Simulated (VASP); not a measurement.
# Si (P6/mmm) in VASP: further runs

The runs below take Si through single point, with PBE.

Everything below comes from runs of VASP 6.6.1. Logs are shortened: lines on timing, memory, paths and dates and some standing lists are left out, and cuts for length are marked.

## Step 1: The cell of the first run

The structure is hexagonal, space group P6/mmm (No. 191). Conventional cell: a = 2.490 Å, b = 2.490 Å, c = 2.590 Å, α = 90.00°, β = 90.00°, γ = 120.00°. Around Si (site symmetry 6/mmm) lie 8 Si at 2.49 to 2.59 Å.

This isn't the form of Si at room conditions, which is diamond.

## Step 2: Single point, PBE (strain -0.050 along x and y, +0.050 along z, atoms carried along)

INCAR reads:

```
ALGO = Normal
EDIFF = 1E-6
ENCUT = 520
GGA = PE
ISIF = 2
ISMEAR = 0
LASPH = True
LCHARG = True
LELF = True
LREAL = False
LVHAR = True
LWAVE = False
NBANDS = 8
NELM = 80
PREC = Accurate
SIGMA = 0.15
```

KPOINTS reads:

```
k-points
0
Gamma
  24 24 20
```

POSCAR reads:

```
Si
1.0
    2.4895156742      0.0000000000      0.0000000000
   -1.2447578371      2.1559838169      0.0000000000
    0.0000000000      0.0000000000      2.5896721095
Si
1
Direct
    0.0000000000      0.0000000000      0.0000000000
```

Potentials or basis: VASP PAW PBE potentials, release 64 (Si).

Command:

```bash
$ cat potpaw_PBE.64/Si/POTCAR > POTCAR
$ mpirun -np 1 vasp_std > vasp.out
```

OUTCAR:

```text
EDIFF = 1E-6
   ENCUT = 520
   GGA = PE
   ISIF = 2
   ISMEAR = 0
   LASPH = True
   LREAL = False
   NELM = 80
   PREC = Accurate

 ion  position               nearest neighbor table
   1  0.000  0.000  0.000-

  LATTYP: Found a hexagonal cell.
 ALAT       =     2.4895156742
 C/A-ratio  =     1.0402312933

  Lattice vectors:

 A1 = (   2.4895156742,   0.0000000000,   0.0000000000)
 A2 = (  -1.2447578371,   2.1559838169,   0.0000000000)
 A3 = (   0.0000000000,   0.0000000000,   2.5896721095)

Analysis of symmetry for initial positions (statically):
=====================================================================
 Subroutine PRICEL returns:
 Original cell was already a primitive cell.

 Routine SETGRP: Setting up the symmetry group for a
 hexagonal supercell.

 Subroutine GETGRP returns: Found 24 space group operations
 (whereof 24 operations were pure point group operations)
 out of a pool of 24 trial point group operations.

The static configuration has the point symmetry D_6h.

Analysis of symmetry for dynamics (positions and initial velocities):
=====================================================================
 Subroutine PRICEL returns:
 Original cell was already a primitive cell.

 Routine SETGRP: Setting up the symmetry group for a
 hexagonal supercell.

 Subroutine GETGRP returns: Found 24 space group operations
 (whereof 24 operations were pure point group operations)
 out of a pool of 24 trial point group operations.

The dynamic configuration has the point symmetry D_6h.

 Subroutine INISYM returns: Found 24 space group operations
 (whereof 24 operations are pure point group operations),
 and found     1 'primitive' translations

----------------------------------------------------------------------------------------

                                     Primitive cell

  volume of cell :      13.8997

  direct lattice vectors                    reciprocal lattice vectors
     2.489515674  0.000000000  0.000000000     0.401684557  0.231912687  0.000000000
    -1.244757837  2.155983817  0.000000000     0.000000000  0.463825374  0.000000000
     0.000000000  0.000000000  2.589672109     0.000000000  0.000000000  0.386149272

  length of vectors
     2.489515674  2.489515674  2.589672109     0.463825374  0.463825374  0.386149272

  position of ions in fractional coordinates (direct lattice)
     0.000000000  0.000000000  0.000000000

  ion indices of the primitive-cell ions
   primitive index   ion index
                 1           1

----------------------------------------------------------------------------------------

 KPOINTS: k-points

Automatic generation of k-mesh.
 Grid dimensions read from file:
 generate k-points for:   24   24   20

 Generating k-lattice:

  Cartesian coordinates                     Fractional coordinates (reciprocal lattice)
     0.016736857  0.009663029  0.000000000     0.041666667  0.000000000  0.000000000
     0.000000000  0.019326057  0.000000000     0.000000000  0.041666667  0.000000000
     0.000000000  0.000000000  0.019307464     0.000000000  0.000000000  0.050000000

  Length of vectors
     0.019326057  0.019326057  0.019307464

  Shift w.r.t. Gamma in fractional coordinates (k-lattice)
     0.000000000  0.000000000  0.000000000

 Subroutine IBZKPT returns following result:
 ===========================================

 Found    671 irreducible k-points:

 Following reciprocal coordinates:
            Coordinates               Weight
  0.000000  0.000000  0.000000      1.000000
  0.041667  0.000000  0.000000      6.000000
  0.083333  0.000000  0.000000      6.000000
  0.125000 -0.000000  0.000000      6.000000
  0.166667 -0.000000  0.000000      6.000000
  0.208333 -0.000000  0.000000      6.000000
[... 16 lines left out ...]
  0.416667  0.041667  0.000000     12.000000
  0.458333  0.041667  0.000000     12.000000
 [... further k-points ...]
   k-points           NKPTS =    671   k-points in BZ     NKDIM =    671   number of bands    NBANDS=      8
   number of dos      NEDOS =    301   number of ions     NIONS =      1
   total plane-waves  NPLWV =   8000
   dimension x,y,z NGX =    20 NGY =   20 NGZ =   20
   dimension x,y,z NGXF=    40 NGYF=   40 NGZF=   40
   ions per type =               1
   NGX,Y,Z   is equivalent  to a cutoff of  13.36, 13.36, 12.84 a.u.
   NGXF,Y,Z  is equivalent  to a cutoff of  26.71, 26.71, 25.68 a.u.
 SYSTEM =  unknown system
   PREC   = accura    normal or accurate (medium, high low for compatibility)
   ISTART =      0    job   : 0-new  1-cont  2-samecut
   ICHARG =      2    charge: 1-file 2-atom 10-const
   ISPIN  =      1    spin polarized calculation?
   LNONCOLLINEAR =      F non collinear calculations
   LSORBIT =      F    spin-orbit coupling
   LASPH  =      T    aspherical Exc in radial PAW
   ENCUT  =  520.0 eV  38.22 Ry    6.18 a.u.   4.63  4.63  4.82*2*pi/ulx,y,z
   NELM   =     80;   NELMIN=  2; NELMDL= -5     # of ELM steps
   EDIFF  = 0.1E-05   stopping-criterion for ELM
   LREAL  =      F    real-space projection
   EDIFFG = 0.1E-04   stopping-criterion for IOM
   NSW    =      0    number of steps for IOM
   IBRION =     -1    ionic relax: 0-MD 1-quasi-New 2-CG
   NFREE  =      0    steps in history (QN), initial steepest desc. (CG)
   ISIF   =      2    stress and relaxation
   ISYM   =      2    0-nonsym 1-usesym 2-fastsym
   POTIM  = 0.5000    time-step for ionic-motion
   TEBEG  =    0.0;   TEEND  =   0.0 temperature during run
   PSTRESS=    0.0 pullay stress
   NELECT =       4.0000    total number of electrons
   NUPDOWN=      -1.0000    fix difference up-down
   EMIN   =  10.00;   EMAX   =-10.00  energy-range for DOS
   EFERMI =   0.00;   METHOD = LEGACY
   ISMEAR =     0;   SIGMA  =   0.15  broadening in eV -4-tet -1-fermi 0-gaus
   EFERMI_NEDOS =   21; number of points for ismear=-14 and -15
   IALGO  =     38    algorithm
   IMIX   =      4    mixing-type and parameters
     AMIX     =   0.40;   BMIX     =  1.00
     AMIX_MAG =   1.60;   BMIX_MAG =  1.00
  volume/ion in A,a.u.               =      13.90        93.80
  Fermi-wavevector in a.u.,A,eV,Ry     =   1.080836  2.042484 15.894412  1.168206
  Thomas-Fermi vector in A             =   2.216837
   LORBIT       =      0    0 simple, 1 ext, 2 COOP (PROOUT), +10 PAW based schemes
   GGA     = PE    functional components
   LHFCALC =     F    Hartree Fock is set to
   AEXX    =    0.0000 exact exchange contribution
   IVDW    =     0    specifies the selected vdW correction
   LEPSILON=     F    determine dielectric tensor
   LRPA    =     F    only Hartree local field effects (RPA)
 non-spin polarized calculation
 Gauss-broadening in eV      SIGMA  =   0.15
  energy-cutoff  :      520.00
  volume of cell :       13.90
 maximum number of plane-waves:       393
 NGX is ok and might be reduce to    20
   NGX =  9   NGY =  9   NGZ =  9

 number of electron       4.0000000 magnetization

 Free energy of the ion-electron system (eV)
  ---------------------------------------------------
  ext. energy  EPLUGINS =         0.00000000
  ---------------------------------------------------
  free energy    TOTEN  =        -5.00052032 eV

  energy without entropy =       -4.99644330  energy(sigma->0) =       -4.99848181

 E-fermi :  10.3545     XC(G=0): -11.2752

 val. band max:       10.3162841682   @ k =   0.3333   0.1667   0.4000
 cond. band min:      10.3552192543   @ k =   0.2917   0.2500   0.4000
 fundamental gap:      0.0389350861
 Fermi energy:        10.3544531129

 k-point     1 :       0.0000    0.0000    0.0000
  band No.  band energies     occupation
      1      -4.3226      2.00000
      2      15.7479      0.00000
      3      16.6252      0.00000
      4      23.4246      0.00000
      5      23.4246      0.00000
      6      23.9630      0.00000
      7      23.9630      0.00000
      8      29.7186      0.00000

 k-point     2 :       0.0417    0.0000    0.0000
  band No.  band energies     occupation
      1      -4.2684      2.00000
      2      15.7945      0.00000
      3      16.6143      0.00000
      4      22.3275      0.00000
      5      22.6117      0.00000
      6      24.3934      0.00000
      7      24.8674      0.00000
      8      30.3421      0.00000

 k-point     3 :       0.0833    0.0000    0.0000
  band No.  band energies     occupation
      1      -4.1057      2.00000
      2      15.9344      0.00000
      3      16.5439      0.00000
      4      20.7313      0.00000
      5      21.6702      0.00000
      6      24.4104      0.00000
      7      26.0828      0.00000
      8      31.7511      0.00000

 k-point     4 :       0.1250   -0.0000    0.0000
  band No.  band energies     occupation
      1      -3.8349      2.00000
      2      16.1673      0.00000
      3      16.2451      0.00000
      4      19.2631      0.00000
      5      20.8100      0.00000
      6      24.1486      0.00000
      7      27.3977      0.00000
      8      32.8328      0.00000

 k-point     5 :       0.1667   -0.0000    0.0000
  band No.  band energies     occupation
      1      -3.4565      2.00000
      2      15.3629      0.00000
      3      16.4931      0.00000
      4      18.3815      0.00000
      5      20.0391      0.00000
      6      23.8419      0.00000
      7      28.8015      0.00000
      8      33.4657      0.00000
[... 177 lines left out ...]
 k-point    22 :       0.3750    0.0417    0.0000
  band No.  band energies     occupation
      1       0.5467      2.00000
      2       6.7548      2.00000
      3      16.0496      0.00000
      4      19.1503      0.00000
      5      19.9312      0.00000
      6      25.1739      0.00000
      7      25.6909      0.00000
      8      30.5992      0.00000

 k-point    23 :       0.4167    0.0417    0.0000
  band No.  band energies     occupation
      1       1.5986      2.00000
      2       5.3298      2.00000
      3      15.8898      0.00000
      4      19.0901      0.00000
      5      20.7919      0.00000
      6      24.4935      0.00000
      7      26.0015      0.00000
      8      29.3312      0.00000

 k-point    24 :       0.4583    0.0417    0.0000
  band No.  band energies     occupation
      1       2.7479      2.00000
      2       3.9932      2.00000
      3      15.8086      0.00000
      4      19.0558      0.00000
      5      21.5705      0.00000
      6      23.5452      0.00000
      7      26.9666      0.00000
      8      28.1419      0.00000

 [... further k-points ...]
[... 5 lines left out ...]
  --------------------------------------------------------------------------------------
  -------------------------------------------------------------------------------------
  Total        1.7915309      1.7915309     -0.6072156      0.0000000      0.0000000      0.0000000
  in kB      206.5046105    206.5046105    -69.9919884      0.0000000      0.0000000      0.0000000
  external PRESSURE =     114.3390775 kB  Pullay stress =       0.0000000 kB

 VOLUME and BASIS-vectors are now :
 -----------------------------------------------------------------------------
  energy-cutoff  :      520.00
  volume of cell :       13.90
      direct lattice vectors                 reciprocal lattice vectors
     2.489515674  0.000000000  0.000000000     0.401684557  0.231912687  0.000000000
    -1.244757837  2.155983817  0.000000000     0.000000000  0.463825374  0.000000000
     0.000000000  0.000000000  2.589672109     0.000000000  0.000000000  0.386149272

 POSITION                                       TOTAL-FORCE (eV/Angst)
 -----------------------------------------------------------------------------------
      0.00000      0.00000      0.00000         0.000000      0.000000      0.000000
 -----------------------------------------------------------------------------------
    total drift:                                0.000000     -0.000000      0.000000

  FREE ENERGIE OF THE ION-ELECTRON SYSTEM (eV)
  ---------------------------------------------------
  free  energy   TOTEN  =        -5.0005203197 eV

  energy  without entropy=       -4.9964433007  energy(sigma->0) =       -4.99848181
```

Wall time 31 s (1 thread of Intel Xeon 6975P-C (Granite Rapids), shared host); peak memory 0.17 GiB.

What came out:

```yaml
Free_energy: -5.0005 eV
Pressure: 11.4 GPa
Band_gap_on_the_k_mesh: none (metal or under the smearing width)
```

Stress tensor (GPa, compression positive):
```
20.65  0.00  0.00
 0.00 20.65  0.00
 0.00  0.00 -7.00
```

## Step 3: Single point, PBE (strain +0.000 along x and y, -0.050 along z, atoms carried along)

INCAR reads:

```
SYSTEM = Si
ALGO = Normal
EDIFF = 1E-7
ENCUT = 520
GGA = PE
ISIF = 2
ISMEAR = 0
LASPH = .TRUE.
LCHARG = .FALSE.
LREAL = .FALSE.
LWAVE = .FALSE.
NBANDS = 8
NELM = 100
PREC = Accurate
SIGMA = 0.15
```

KPOINTS reads:

```
k-points
0
G
  24 24 20
  0 0 0
```

POSCAR reads:

```
Si
1.0
    2.6205428149      0.0000000000      0.0000000000
   -1.3102714075      2.2694566494      0.0000000000
    0.0000000000      0.0000000000      2.3430366705
Si
1
Direct
    0.0000000000      0.0000000000      0.0000000000
```

Potentials or basis: VASP PAW PBE potentials, release 64 (Si).

Command:

```bash
$ cat potpaw_PBE.64/Si/POTCAR > POTCAR
$ mpirun -np 1 vasp_std > vasp.out
```

Run time: 32 s. Hardware: 1 thread of Intel Xeon 6975P-C (Granite Rapids), shared host; peak memory 0.16 GiB.

It converged, with:

- Free energy: -5.0599 eV
- Pressure: 11.6 GPa
- Band gap on the k mesh: none (metal or under the smearing width)

Stress tensor (GPa, compression positive):
```
 6.31  0.00  0.00
 0.00  6.31  0.00
 0.00  0.00 22.11
```

Levels at points of the mesh, in eV from the Fermi level:
| k point | band 1 | band 2 | band 3 | band 4 | band 5 |
| --- | --- | --- | --- | --- | --- |
| (0.00, 0.00, 0.00) | -14.62 | 7.94 | 9.89 | 9.89 | 10.08 |
| (0.50, 0.00, 0.00) | -8.19 | -7.23 | 4.71 | 6.10 | 14.96 |
| (0.00, 0.00, 0.50) | -8.76 | -7.52 | 14.40 | 14.40 | 15.31 |
| (0.50, 0.00, 0.50) | -2.56 | -2.55 | -1.34 | 1.24 | 9.23 |

## Step 4: Single point, PBE (strain -0.025 along x and y, +0.000 along z, atoms carried along)

INCAR reads:

```
PREC = Accurate
ENCUT = 520
EDIFF = 1E-6
ISMEAR = 0
SIGMA = 0.15
LREAL = False
LASPH = True
NELM = 80
ALGO = Normal
ISIF = 2
LWAVE = False
LCHARG = True
GGA = PE
LELF = True
LVHAR = True
NBANDS = 8
```

KPOINTS reads:

```
regular mesh
0
Gamma
  24 24 20
```

POSCAR reads:

```
Si
1.0
    2.5550292445      0.0000000000      0.0000000000
   -1.2775146223      2.2127202332      0.0000000000
    0.0000000000      0.0000000000      2.4663543900
Si
1
Direct
    0.0000000000      0.0000000000      0.0000000000
```

Potentials or basis: VASP PAW PBE potentials, release 64 (Si).

Command:

```bash
$ cat potpaw_PBE.64/Si/POTCAR > POTCAR
$ mpirun -np 1 vasp_std > vasp.out
```

OUTCAR:

```text
PREC = Accurate
   ENCUT = 520
   EDIFF = 1E-6
   ISMEAR = 0
   LREAL = False
   LASPH = True
   NELM = 80
   ISIF = 2
   GGA = PE

 ion  position               nearest neighbor table
   1  0.000  0.000  0.000-

  LATTYP: Found a hexagonal cell.
 ALAT       =     2.5550292445
 C/A-ratio  =     0.9652939963

  Lattice vectors:

 A1 = (   2.5550292445,   0.0000000000,   0.0000000000)
 A2 = (  -1.2775146223,   2.2127202332,   0.0000000000)
 A3 = (   0.0000000000,   0.0000000000,   2.4663543900)

[... 435 lines left out ...]
  band No.  band energies     occupation
      1       2.4268      2.00000
      2       3.6965      2.00000
      3      14.9728      0.00000
      4      18.2948      0.00000
      5      23.2235      0.00000
      6      25.3327      0.00000
      7      27.7295      0.00000
      8      29.3284      0.00000

 [... further k-points ...]
[... 5 lines left out ...]
  --------------------------------------------------------------------------------------
  -------------------------------------------------------------------------------------
  Total        1.0801988      1.0801988      0.4151505     -0.0000000      0.0000000      0.0000000
  in kB      124.1184738    124.1184738     47.7021897     -0.0000000      0.0000000      0.0000000
  external PRESSURE =      98.6463791 kB  Pullay stress =       0.0000000 kB

 VOLUME and BASIS-vectors are now :
 -----------------------------------------------------------------------------
  energy-cutoff  :      520.00
  volume of cell :       13.94
      direct lattice vectors                 reciprocal lattice vectors
     2.555029245  0.000000000  0.000000000     0.391384953  0.225966208  0.000000000
    -1.277514622  2.212720233  0.000000000     0.000000000  0.451932416  0.000000000
     0.000000000  0.000000000  2.466354390     0.000000000  0.000000000  0.405456736

 POSITION                                       TOTAL-FORCE (eV/Angst)
 -----------------------------------------------------------------------------------
      0.00000      0.00000      0.00000         0.000000      0.000000      0.000000
 -----------------------------------------------------------------------------------
    total drift:                                0.000000      0.000000      0.000000

  FREE ENERGIE OF THE ION-ELECTRON SYSTEM (eV)
  ---------------------------------------------------
  free  energy   TOTEN  =        -5.0798666335 eV

  energy  without entropy=       -5.0758822833  energy(sigma->0) =       -5.07787446
```

OSZICAR:

```text
N       E                     dE             d eps       ncg     rms          rms(c)
DAV:   1    -0.242856873762E+01   -0.24286E+01   -0.18285E+03 11656   0.383E+02
DAV:   2    -0.507039489606E+01   -0.26418E+01   -0.25192E+01 15560   0.311E+01
DAV:   3    -0.508708957112E+01   -0.16695E-01   -0.16684E-01 12240   0.256E+00
DAV:   4    -0.508710799038E+01   -0.18419E-04   -0.18419E-04 17472   0.908E-02
DAV:   5    -0.508710799575E+01   -0.53639E-08   -0.61374E-08 12344   0.959E-04    0.327E+00
DAV:   6    -0.508290095723E+01    0.42070E-02   -0.10925E-03 12704   0.181E-01    0.188E+00
DAV:   7    -0.507986585894E+01    0.30351E-02   -0.27377E-03 12272   0.292E-01    0.167E-01
DAV:   8    -0.507986659705E+01   -0.73811E-06   -0.47427E-05 15248   0.472E-02    0.255E-02
DAV:   9    -0.507986663355E+01   -0.36498E-07   -0.19634E-06 13784   0.972E-03
   1 F= -.50798666E+01 E0= -.50778745E+01  d E =-.398435E-02
```

stdout:

```text
POSCAR found type information on POSCAR Si
 POSCAR found :  1 types and       1 ions
 scaLAPACK will be used
 LDA part: xc-table for (Slater+PW92), standard interpolation
 POSCAR, INCAR and KPOINTS ok, starting setup
 FFT: planning ... GRIDC
 FFT: planning ... GRID_SOFT
 FFT: planning ... GRID
 WAVECAR not read
 entering main loop
```

It took 28 s on 1 thread of Intel Xeon 6975P-C (Granite Rapids), shared host; peak memory 0.17 GiB.

What came out:

```
Free energy            : -5.0799 eV
Pressure               : 9.9 GPa
Band gap on the k mesh : none (metal or under the smearing width)
```

## Step 5: The runs side by side

```tsv
cell	gap on the mesh (eV)	pressure (GPa)
strain -0.050 along x and y, +0.050 along z, atoms carried along	none	11.4
strain +0.000 along x and y, -0.050 along z, atoms carried along	none	11.6
strain -0.025 along x and y, +0.000 along z, atoms carried along	none	9.9
```

Alike in all rows: task single point; level PBE; potentials or basis VASP PAW PBE potentials, release 64 (Si); no spin polarisation; k mesh 24 × 24 × 20; cutoff (eV) 520; smearing gaussian 0.15 eV.

Absolute energies hang on the potentials; compare differences alone.
